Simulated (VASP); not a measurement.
# CsAlF4 (P-62m) in VASP: electric field gradients with r2SCAN

Aim: the electric field gradients of CsAlF4 with r2SCAN.

Everything below comes from runs of VASP 6.6.1. Logs are shortened: lines on timing, memory, paths and dates and some standing lists are left out, and cuts for length are marked.

**1. The cell of the first run**

It takes space group P-62m (No. 189, hexagonal). The conventional cell has a = 9.500 Å, b = 9.500 Å, c = 3.713 Å, α = 90.00°, β = 90.00°, γ = 120.00°. Within 4.1 Å of Cs (site symmetry m2m) lie 13 F at 3.11 to 3.55 Å and 2 Cs at 3.71 Å and 6 Al at 3.80 to 4.01 Å. Within 2.4 Å of Al (site symmetry m2m) lie 6 F at 1.77 to 1.86 Å. Within 2.4 Å of F (site symmetry m) lie 1 Al at 1.77 Å. F (site symmetry m2m) has 2 Al at 1.86 Å and 8 F at 2.58 to 2.61 Å within 2.7 Å. F (site symmetry m2m) has 2 Al at 1.86 Å and 8 F at 2.54 to 2.58 Å within 2.6 Å.

**2. Electric field gradients, r2SCAN**

POSCAR

```
CsAlF4
1.0
    9.5000000000      0.0000000000      0.0000000000
   -4.7500000000      8.2272413360      0.0000000000
    0.0000000000      0.0000000000      3.7130000000
Cs Al F
3 3 12
Direct
    0.5684626367      0.0000000000      0.5000000000
    0.4315373633      0.4315373633      0.5000000000
    0.0000000000      0.5684626367      0.5000000000
    0.2189902471      0.0000000000      0.0000000000
    0.7810097529      0.7810097529      0.0000000000
    0.0000000000      0.2189902471      0.0000000000
    0.4245260862      0.1585036410      0.0000000000
    0.7339775548      0.5754739138      0.0000000000
    0.8414963590      0.2660224452      0.0000000000
    0.1585036410      0.4245260862      0.0000000000
    0.5754739138      0.7339775548      0.0000000000
    0.2660224452      0.8414963590      0.0000000000
    0.2104052915      0.0000000000      0.5000000000
    0.7895947085      0.7895947085      0.5000000000
    0.0000000000      0.2104052915      0.5000000000
    0.8438846624      0.0000000000      0.0000000000
    0.1561153376      0.1561153376      0.0000000000
    0.0000000000      0.8438846624      0.0000000000
```

INCAR.step1

```
SYSTEM = CsAlF4
PREC = Accurate ; ENCUT = 520
ISMEAR = -1 ; SIGMA = 0.02
LREAL = Auto ; LASPH = .True.
NELM = 100 ; NBANDS = 75
GGA = PE ; ALGO = Normal
EDIFF = 1E-4 ; LWAVE = .True.
LCHARG = .False.
```

INCAR.step2

```
SYSTEM = CsAlF4
PREC = Accurate ; ENCUT = 520
EDIFF = 1E-8 ; ISMEAR = -1
SIGMA = 0.02 ; LREAL = Auto
LASPH = .True. ; NELM = 100
ALGO = Normal ; ISIF = 2
LWAVE = .False. ; LCHARG = .False.
METAGGA = R2SCAN ; LMIXTAU = .True.
LEFG = .True. ; NBANDS = 75
ISTART = 1
```

KPOINTS

```
regular mesh
0
Gamma
  3 3 7
  0 0 0
```

Potentials or basis: VASP PAW PBE potentials, release 64 (Cs_sv, Al, F).

Started as:

```sh
cat potpaw_PBE.64/Cs_sv/POTCAR potpaw_PBE.64/Al/POTCAR potpaw_PBE.64/F/POTCAR > POTCAR
cp INCAR.step1 INCAR
mpirun -np 1 vasp_std > vasp.out
cp INCAR.step2 INCAR
mpirun -np 1 vasp_std > vasp.out
```

OUTCAR:

```text
SYSTEM = CsAlF4
   PREC = Accurate
   ENCUT = 520
   EDIFF = 1E-8
   ISMEAR = -1
   LREAL = Auto
   LASPH = .True.
   NELM = 100
   ISIF = 2
   METAGGA = R2SCAN
   ISTART = 1

 ion  position               nearest neighbor table
   1  0.568  0.000  0.500-
   2  0.432  0.432  0.500-
   3  0.000  0.568  0.500-
   4  0.219  0.000  0.000-   7 1.77  12 1.77  17 1.86  18 1.86  13 1.86  13 1.86
   5  0.781  0.781  0.000-  11 1.77   8 1.77  18 1.86  16 1.86  14 1.86  14 1.86
   6  0.000  0.219  0.000-   9 1.77  10 1.77  17 1.86  16 1.86  15 1.86  15 1.86
   7  0.425  0.159  0.000-   4 1.77
   8  0.734  0.575  0.000-   5 1.77
   9  0.841  0.266  0.000-   6 1.77
  10  0.159  0.425  0.000-   6 1.77
  11  0.575  0.734  0.000-   5 1.77
  12  0.266  0.841  0.000-   4 1.77
  13  0.210  0.000  0.500-   4 1.86   4 1.86
  14  0.790  0.790  0.500-   5 1.86   5 1.86
  15  0.000  0.210  0.500-   6 1.86   6 1.86
  16  0.844  0.000  0.000-   5 1.86   6 1.86
  17  0.156  0.156  0.000-   6 1.86   4 1.86
  18  0.000  0.844  0.000-   5 1.86   4 1.86

  LATTYP: Found a hexagonal cell.
 ALAT       =     9.5000000000
 C/A-ratio  =     0.3908421053

  Lattice vectors:

 A1 = (   9.5000000000,   0.0000000000,   0.0000000000)
 A2 = (  -4.7500000000,   8.2272413360,   0.0000000000)
 A3 = (   0.0000000000,   0.0000000000,   3.7130000000)

Analysis of symmetry for initial positions (statically):
=====================================================================
 Subroutine PRICEL returns:
 Original cell was already a primitive cell.

 Routine SETGRP: Setting up the symmetry group for a
 hexagonal supercell.

 Subroutine GETGRP returns: Found 12 space group operations
 (whereof 12 operations were pure point group operations)
 out of a pool of 24 trial point group operations.

The static configuration has the point symmetry D_3h.

Analysis of symmetry for dynamics (positions and initial velocities):
=====================================================================
 Subroutine PRICEL returns:
 Original cell was already a primitive cell.

 Routine SETGRP: Setting up the symmetry group for a
 hexagonal supercell.

 Subroutine GETGRP returns: Found 12 space group operations
 (whereof 12 operations were pure point group operations)
 out of a pool of 24 trial point group operations.

The dynamic configuration has the point symmetry D_3h.

 Subroutine INISYM returns: Found 12 space group operations
 (whereof 12 operations are pure point group operations),
 and found     1 'primitive' translations

----------------------------------------------------------------------------------------

                                     Primitive cell

  volume of cell :     290.2036

  direct lattice vectors                    reciprocal lattice vectors
     9.500000000  0.000000000  0.000000000     0.105263158  0.060773713  0.000000000
    -4.750000000  8.227241336  0.000000000     0.000000000  0.121547425  0.000000000
     0.000000000  0.000000000  3.713000000     0.000000000  0.000000000  0.269323997

  length of vectors
     9.500000000  9.500000000  3.713000000     0.121547425  0.121547425  0.269323997

  position of ions in fractional coordinates (direct lattice)
     0.568462637  0.000000000  0.500000000
     0.431537363  0.431537363  0.500000000
     0.000000000  0.568462637  0.500000000
     0.218990247  0.000000000  0.000000000
     0.781009753  0.781009753  0.000000000
     0.000000000  0.218990247  0.000000000
[... 10 lines left out ...]
     0.156115338  0.156115338  0.000000000
     0.000000000  0.843884662  0.000000000

  ion indices of the primitive-cell ions
   primitive index   ion index
                 1           1
                 2           2
                 3           3
                 4           4
[... 74 lines left out ...]
   LREAL  =      T    real-space projection
   EDIFFG = 0.1E-06   stopping-criterion for IOM
   NSW    =      0    number of steps for IOM
   IBRION =     -1    ionic relax: 0-MD 1-quasi-New 2-CG
   NFREE  =      0    steps in history (QN), initial steepest desc. (CG)
   ISIF   =      2    stress and relaxation
   ISYM   =      2    0-nonsym 1-usesym 2-fastsym
   POTIM  = 0.5000    time-step for ionic-motion
   TEBEG  =    0.0;   TEEND  =   0.0 temperature during run
   PSTRESS=    0.0 pullay stress
   NELECT =     120.0000    total number of electrons
   NUPDOWN=      -1.0000    fix difference up-down
   EMIN   =  10.00;   EMAX   =-10.00  energy-range for DOS
   EFERMI =   0.00;   METHOD = LEGACY
   ISMEAR =    -1;   SIGMA  =   0.02  broadening in eV -4-tet -1-fermi 0-gaus
   EFERMI_NEDOS =   21; number of points for ismear=-14 and -15
   IALGO  =     38    algorithm
   IMIX   =      4    mixing-type and parameters
     AMIX     =   0.40;   BMIX     =  1.00
     AMIX_MAG =   1.60;   BMIX_MAG =  1.00
  volume/ion in A,a.u.               =      16.12       108.80
  Fermi-wavevector in a.u.,A,eV,Ry     =   1.219647  2.304800 20.239209  1.487540
  Thomas-Fermi vector in A             =   2.354892
   LORBIT       =      0    0 simple, 1 ext, 2 COOP (PROOUT), +10 PAW based schemes
   METAGGA = R2SCAN    functional components
   LHFCALC =     F    Hartree Fock is set to
   AEXX    =    0.0000 exact exchange contribution
   IVDW    =     0    specifies the selected vdW correction
   LEPSILON=     F    determine dielectric tensor
   LRPA    =     F    only Hartree local field effects (RPA)
 non-spin polarized calculation
  energy-cutoff  :      520.00
  volume of cell :      290.20
 maximum number of plane-waves:      7874
 NGX is ok and might be reduce to    70
   NGX = 35   NGY = 35   NGZ = 13

 number of electron     119.9999916 magnetization

 Free energy of the ion-electron system (eV)
  ---------------------------------------------------
  ext. energy  EPLUGINS =         0.00000000
  ---------------------------------------------------
  free energy    TOTEN  =      -198.21852010 eV

  energy without entropy =     -198.21852010  energy(sigma->0) =     -198.21852010

 E-fermi :  -1.4852     XC(G=0):  -9.4167

 val. band max:       -1.9984297463   @ k =   0.3333   0.3333   0.0000
 cond. band min:       6.0381888466   @ k =   0.0000   0.0000   0.0000
 fundamental gap:      8.0366185929
 Fermi energy:        -1.4851512707

 k-point     1 :       0.0000    0.0000    0.0000
  band No.  band energies     occupation
      1     -24.9188      2.00000
      2     -24.4489      2.00000
      3     -24.4489      2.00000
      4     -23.9353      2.00000
      5     -23.9353      2.00000
      6     -23.8380      2.00000
[... 889 lines left out ...]
     71       9.6574      0.00000
     72       9.8768      0.00000
 [bands above 72 left out]

------------------------ aborting loop because EDIFF is reached ----------------------------------------

  FORCE on cell =-STRESS in cart. coord.  units (eV):
  Direction    XX          YY          ZZ          XY          YZ          ZX
  --------------------------------------------------------------------------------------
  -------------------------------------------------------------------------------------
  Total       -3.5573782     -3.5573782     -1.1862849      0.0000000      0.0000000      0.0000000
  in kB      -19.6398348    -19.6398348     -6.5493286      0.0000000      0.0000000      0.0000000
  external PRESSURE =     -15.2763328 kB  Pullay stress =       0.0000000 kB

 VOLUME and BASIS-vectors are now :
 -----------------------------------------------------------------------------
  energy-cutoff  :      520.00
  volume of cell :      290.20
      direct lattice vectors                 reciprocal lattice vectors
     9.500000000  0.000000000  0.000000000     0.105263158  0.060773713  0.000000000
    -4.750000000  8.227241336  0.000000000     0.000000000  0.121547425  0.000000000
     0.000000000  0.000000000  3.713000000     0.000000000  0.000000000  0.269323997

 POSITION                                       TOTAL-FORCE (eV/Angst)
 -----------------------------------------------------------------------------------
      5.40040      0.00000      1.85650         0.036638      0.000000     -0.000000
      2.04980      3.55036      1.85650        -0.018319     -0.031729     -0.000000
     -2.70020      4.67688      1.85650        -0.018319      0.031729     -0.000000
      2.08041      0.00000      0.00000        -0.046490      0.000000     -0.000000
      3.70980      6.42556      0.00000         0.023245      0.040261     -0.000000
     -1.04020      1.80169      0.00000         0.023245     -0.040261      0.000000
[... 10 lines left out ...]
      0.74155      1.28440      0.00000        -0.078943     -0.136733     -0.000000
     -4.00845      6.94284      0.00000        -0.078943      0.136733      0.000000
 -----------------------------------------------------------------------------------
    total drift:                               -0.000047     -0.000082     -0.000000

  FREE ENERGIE OF THE ION-ELECTRON SYSTEM (eV)
  ---------------------------------------------------
  free  energy   TOTEN  =      -198.2185201034 eV

  energy  without entropy=     -198.2185201034  energy(sigma->0) =     -198.21852010

 Electric field gradients (V/A^2)
---------------------------------------------------------------------
 ion       V_xx      V_yy      V_zz      V_xy      V_xz      V_yz
---------------------------------------------------------------------
   1     -37.033     0.221    36.812     0.001    -0.000     0.000
   2      -9.092   -27.720    36.813   -16.132    -0.000    -0.000
   3      -9.093   -27.719    36.812    16.132     0.000    -0.000
   4      -6.374   -11.109    17.483     0.000    -0.000     0.000
   5      -9.926    -7.561    17.487     2.048    -0.000    -0.000
   6      -9.926    -7.558    17.483    -2.050     0.000    -0.000
[... 10 lines left out ...]
  17      68.731    -7.668   -61.063   -66.164    -0.000     0.000
  18      68.730    -7.666   -61.063    66.159     0.000    -0.000
---------------------------------------------------------------------

 Electric field gradients after diagonalization (V/A^2)
 (convention: |V_zz| > |V_xx| > |V_yy|)
----------------------------------------------------------------------
 ion       V_xx      V_yy      V_zz     asymmetry (V_yy - V_xx)/ V_zz
----------------------------------------------------------------------
   1      36.812     0.221   -37.033       0.988
   2      36.813     0.221   -37.034       0.988
   3      36.812     0.221   -37.033       0.988
   4     -11.109    -6.374    17.483       0.271
   5     -11.109    -6.379    17.487       0.270
   6     -11.109    -6.374    17.483       0.271
[... 10 lines left out ...]
  17     -61.063   -45.868   106.930       0.142
  18     -61.063   -45.863   106.926       0.142
----------------------------------------------------------------------

           NMR quadrupolar parameters

 Cq : quadrupolar parameter    Cq=e*Q*V_zz/h
 eta: asymmetry parameters     (V_yy - V_xx)/ V_zz
 Q  : nuclear electric quadrupole moment in mb (millibarn)
----------------------------------------------------------------------
 ion       Cq(MHz)       eta       Q (mb)
----------------------------------------------------------------------
   1      -0.090       0.988       1.000
   2      -0.090       0.988       1.000
   3      -0.090       0.988       1.000
   4       0.042       0.271       1.000
   5       0.042       0.270       1.000
   6       0.042       0.271       1.000
[... 10 lines left out ...]
  17       0.259       0.142       1.000
  18       0.259       0.142       1.000
----------------------------------------------------------------------
```

Run time: 26 min. Hardware: 1 thread of Intel Xeon Platinum 8259CL at 2.50GHz (Skylake/Cascade Lake), shared host; peak memory 0.49 GiB.

What came out:

* Free energy: -198.2185 eV
* Pressure: -1.5 GPa
* Largest force: 0.325 eV/Å
* Band gap on the k mesh: 8.04 eV (least direct gap 8.07 eV)
* Largest electric field gradient by atom: Cs -37.0; Al +17.5; F +61.5, +117.3, +106.9 (each value once) V/Å²

Forces on the atoms (eV/Å):
```
Cs   0.037  0.000  0.000
Cs  -0.018 -0.032  0.000
Cs  -0.018  0.032  0.000
Al  -0.046  0.000  0.000
Al   0.023  0.040  0.000
Al   0.023 -0.040  0.000
F   -0.220 -0.239  0.000
F   -0.097  0.310  0.000
F    0.317 -0.071  0.000
F   -0.097 -0.310  0.000
F    0.317  0.071  0.000
F   -0.220  0.239  0.000
F    0.018  0.000  0.000
F   -0.009 -0.016  0.000
F   -0.009  0.016  0.000
F    0.158  0.000  0.000
F   -0.079 -0.137  0.000
F   -0.079  0.137  0.000
```

Stress tensor (GPa, compression positive):
```
-1.96  0.00  0.00
 0.00 -1.96  0.00
 0.00  0.00 -0.65
```

Electric field gradients, principal values (V/Å²):
```tsv
atom	least	middle	greatest (by size)
1 Cs	0.221	36.812	-37.033
2 Cs	0.221	36.813	-37.034
3 Cs	0.221	36.812	-37.033
4 Al	-6.374	-11.109	17.483
5 Al	-6.379	-11.109	17.487
6 Al	-6.374	-11.109	17.483
7 F	-29.467	-32.074	61.541
8 F	-29.470	-32.075	61.544
9 F	-29.472	-32.075	61.547
10 F	-29.467	-32.074	61.541
11 F	-29.470	-32.075	61.544
12 F	-29.472	-32.075	61.547
13 F	-57.418	-59.869	117.287
14 F	-57.412	-59.874	117.286
15 F	-57.418	-59.869	117.287
16 F	-45.863	-61.063	106.926
17 F	-45.868	-61.063	106.930
18 F	-45.863	-61.063	106.926
```

Caveat: without QUAD_EFG the Cq values of the log hold for a quadrupole moment of 1 mb, not for the nuclei; the PAW data sets were made with another functional, which shifts forces and pressure a little; spin-orbit coupling is left out, which moves the levels of the heavy elements; an odd mesh through Γ misses points on the zone boundary, where band edges can lie.
